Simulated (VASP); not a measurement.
# MnSe: input slips in a magnetic run and what they do, part 2 of 2

Some runs on the magnet MnSe get a fault in the input on purpose. Which of them show, and how? The starting structure is a measured crystal structure from the Crystallography Open Database. The reference starts from antiferromagnetic moments, in one pattern that fits into this cell.

VASP 6.6.1.

Results so far: reference 4.18 μB on Mn; a smearing far too wide 1.91 μB on Mn.

The database entry behind the starting cell differs from later determinations by our own check (about 0.4 % short), so it need not match the best structure at ambient conditions.

### Step 5. Run with starting moments of zero

Level of this step: PBEsol, zero-moment start; plane waves and PAW (Se, Mn_pv) (VASP).

A slip made on purpose: starting moments of zero. Against step 2 the input has MAGMOM = 0 0 0 0 (also changed: NELM).

File INCAR:

```
SYSTEM = MnSe
PREC = Accurate
ENCUT = 400
EDIFF = 1E-07
NELM = 60
ISMEAR = 0
SIGMA = 0.05
LREAL = .FALSE.
ALGO = Normal
GGA = PS
NBANDS = 27
ISPIN = 2
MAGMOM = 0 0 0 0
LMAXMIX = 4
LORBIT = 11
LWAVE = .FALSE.
LCHARG = .FALSE.
KPAR = 8
LASPH = .TRUE.
```

File POSCAR:

```
MnSe
1.0
    0.0000000000      2.7200000000      2.7200000000
    2.7200000000      0.0000000000      2.7200000000
    5.4400000000      5.4400000000      0.0000000000
Se Mn
2 2
Direct
    0.5000000000      0.5000000000      0.2500000000
    0.5000000000      0.5000000000      0.7500000000
    0.0000000000      0.0000000000      0.0000000000
    0.0000000000      0.0000000000      0.5000000000
```

File KPOINTS:

```
Automatic mesh
0
Gamma
12 12 12
0 0 0
```

PAW data sets: Se and Mn_pv (PBE family, release 64).

The run is started by

```console
$ mpirun -np 8 vasp_std
```

The program printed:

```text
[... set-up lines as in an earlier step ...]
 entering main loop
       N       E                     dE             d eps       ncg     rms          rms(c)
DAV:   1     0.309756101095E+03    0.30976E+03   -0.18366E+04 23284   0.122E+03
DAV:   2    -0.365552492995E+01   -0.31341E+03   -0.30330E+03 20971   0.357E+02
DAV:   3    -0.256198759111E+02   -0.21964E+02   -0.21282E+02 23462   0.965E+01
DAV:   4    -0.262224051739E+02   -0.60253E+00   -0.59698E+00 22733   0.154E+01
[...]
DAV:  20    -0.235160677743E+02    0.33477E-07   -0.34398E-06 19427   0.701E-03    0.535E-03
DAV:  21    -0.235160681102E+02   -0.33595E-06   -0.32385E-07 11147   0.343E-03    0.212E-03
DAV:  22    -0.235160681842E+02   -0.73991E-07   -0.25672E-07 10785   0.187E-03
   1 F= -.23516068E+02 E0= -.23496334E+02  d E =-.394689E-01  mag=    -0.0005
```

Wall time 4.3 min (8 MPI ranks of AMD EPYC 7R43, shared host); peak memory 4.2 GiB; 34 min of CPU time.

OUTCAR, selected parts (step 5):

```text
  Total      -11.3245659    -11.3245659    -11.3245659      0.0013131     -0.0013131     -0.0013131
  in kB     -225.4059847   -225.4059847   -225.4059847      0.0261369     -0.0261369     -0.0261369
  external PRESSURE =    -225.4059847 kB  Pullay stress =       0.0000000 kB

 POSITION                                       TOTAL-FORCE (eV/Angst)
 -----------------------------------------------------------------------------------
      2.72000      2.72000      2.72000        -0.000000     -0.000000      0.000000
      5.44000      5.44000      2.72000         0.000000      0.000000      0.000000
      0.00000      0.00000      0.00000         0.000000     -0.000000     -0.000000
      2.72000      2.72000      0.00000        -0.000000      0.000000     -0.000000
 -----------------------------------------------------------------------------------
    total drift:                               -0.000000      0.000000      0.000000

  FREE ENERGIE OF THE ION-ELECTRON SYSTEM (eV)
  ---------------------------------------------------
  free  energy   TOTEN  =       -23.5160681842 eV

  energy  without entropy=      -23.4765993283  energy(sigma->0) =      -23.49633376

 magnetization (x)
# of ion       s       p       d       tot
------------------------------------------
    1       -0.000   0.000  -0.000   0.000
    2       -0.000   0.000  -0.000   0.000
    3       -0.000  -0.000  -0.000  -0.000
    4       -0.000  -0.000  -0.000  -0.000
--------------------------------------------------
tot         -0.000   0.000  -0.000  -0.000

[... 2 parts as in an earlier step ...]

[... 1 further part left out ...]
[key lines of the parts left out:]
E-fermi :   4.9264
```

Starting moments of zero: the moments inside the Mn spheres have a mean size of 0.00 μB, and the cell carries 0.00 μB, with no gap.

### Step 6. Run with too few electronic steps

A slip made on purpose: too few electronic steps. Against step 2 the input has NELM = 5.

INCAR, as its differences from that of step 5:

```diff
@@ -4,3 +4,3 @@
 EDIFF = 1E-07
-NELM = 60
+NELM = 5
 ISMEAR = 0
@@ -12,3 +12,3 @@
 ISPIN = 2
-MAGMOM = 0 0 0 0
+MAGMOM = 0 0 4.8 -4.8
 LMAXMIX = 4
```

POSCAR is that of step 5.

KPOINTS is that of step 5.

The run is started by

```console
$ mpirun -np 8 vasp_std
```

The program printed:

```text
[... set-up lines as in an earlier step ...]
 entering main loop
       N       E                     dE             d eps       ncg     rms          rms(c)
[... 4 cycles as in an earlier step ...]
DAV:   5    -0.301402369385E+02   -0.73337E-02   -0.73324E-02 23500   0.208E+00
 -----------------------------------------------------------------------------
|                                                                             |
|           W    W    AA    RRRRR   N    N  II  N    N   GGGG   !!!           |
|           W    W   A  A   R    R  NN   N  II  NN   N  G    G  !!!           |
|           W    W  A    A  R    R  N N  N  II  N N  N  G       !!!           |
|           W WW W  AAAAAA  RRRRR   N  N N  II  N  N N  G  GGG   !            |
|           WW  WW  A    A  R   R   N   NN  II  N   NN  G    G                |
|           W    W  A    A  R    R  N    N  II  N    N   GGGG   !!!           |
|                                                                             |
|     The electronic self-consistency was not achieved in the given           |
|     number of steps (NELM). The forces and other quantities evaluated       |
|     might not be reliable so examine the results carefully. If you find     |
|     spurious results, we suggest increasing NELM, if you were close to      |
|     convergence or switching to a different ALGO or adjusting the           |
|     density mixing parameters otherwise.                                    |
|                                                                             |
 -----------------------------------------------------------------------------

   1 F= -.30140237E+02 E0= -.30140237E+02  d E =-.120622E-19  mag=     0.0000
```

The job ended after 52 s (8 MPI ranks; peak memory 3.9 GiB).

Parts of OUTCAR (step 6):

```text
  Total      -68.0416166    -68.0416166    -68.0416166     -0.2128959      0.2128959      0.2128959
  in kB    -1354.3113014  -1354.3113014  -1354.3113014     -4.2375152      4.2375152      4.2375152
  external PRESSURE =   -1354.3113014 kB  Pullay stress =       0.0000000 kB

 POSITION                                       TOTAL-FORCE (eV/Angst)
 -----------------------------------------------------------------------------------
      2.72000      2.72000      2.72000         0.000000      0.000000      0.000000
      5.44000      5.44000      2.72000         0.000000      0.000000      0.000000
      0.00000      0.00000      0.00000        -0.000000     -0.000000     -0.000000
      2.72000      2.72000      0.00000         0.000000     -0.000000     -0.000000
 -----------------------------------------------------------------------------------
    total drift:                                0.000000      0.000000      0.000000

  FREE ENERGIE OF THE ION-ELECTRON SYSTEM (eV)
  ---------------------------------------------------
  free  energy   TOTEN  =       -30.1402369385 eV

  energy  without entropy=      -30.1402369385  energy(sigma->0) =      -30.14023694

 magnetization (x)
# of ion       s       p       d       tot
------------------------------------------
    1        0.000   0.000   0.000   0.000
    2        0.000   0.000   0.000   0.000
    3        0.014   0.009   4.124   4.147
    4       -0.014  -0.009  -4.124  -4.147
--------------------------------------------------
tot          0.000   0.000   0.000   0.000

[... 2 parts as in an earlier step ...]

[... 1 further part left out ...]
[key lines of the parts left out:]
E-fermi :   6.4796
```

The electronic loop didn't reach EDIFF within its 5 cycles (NELM).

### Step 7. Comparison

| run | ended | mean size of the moment on Mn (μB) | cell (μB) | gap on the mesh (eV) | core minutes |
| --- | --- | --- | --- | --- | --- |
| reference | converged | 4.18 | 0.0 | 0.57 | 27.9 |
| a list of starting moments that is one short | stopped by VASP | - | - | - | 0.8 |
| a smearing far too wide | converged | 1.91 | 0.0 | none | 33.9 |
| starting moments of zero | converged | 0.0 | 0.0 | none | 34.0 |
| too few electronic steps | not converged | - | - | - | 6.93 |

Core minutes are wall time times ranks of the run shown, on a shared host.

### Step 8. Outcome

```yaml
mean_size_of_the_moment_on_mn_reference: 4.18 μB
mean_size_of_the_moment_on_mn_a_smearing_far_too_wide: 1.91 μB
mean_size_of_the_moment_on_mn_starting_moments_of_zero: 0.00 μB
run_with_a_list_of_starting_moments_that_is_one_short: stopped by VASP
run_with_too_few_electronic_steps: not converged
```

In words: VASP stopped by itself in the run with a list of starting moments that is one short. The run with too few electronic steps didn't converge. Finished, but with signs in the output that stand out against the reference: a smearing far too wide, with the Mn moment changed from 4.18 to 1.91 μB (signs: a largest site moment of 1.91 μB against 4.18 μB, a stress of up to 10.6 GPa and a large entropy term in the energy); starting moments of zero, with the Mn moment changed from 4.18 to 0.00 μB and the energy by +1170 meV an atom (signs: no moments, where the reference has up to 4.18 μB, a stress of up to 22.5 GPa and a large entropy term in the energy). Further runs on this material are not shown.

[Lines on the potential files, build, host, timing and source positions are cut from VASP's logs without a mark.]

[Logs are printed without paths, hosts, clocks, repeated set-up lines and the standing remarks that a program may print on its own settings, such as how far it seeks lower states.]

[Hosts, paths, dates, database ids (printed as entryN), source tags and the programs' standing remarks are cut or masked in the printed files.]
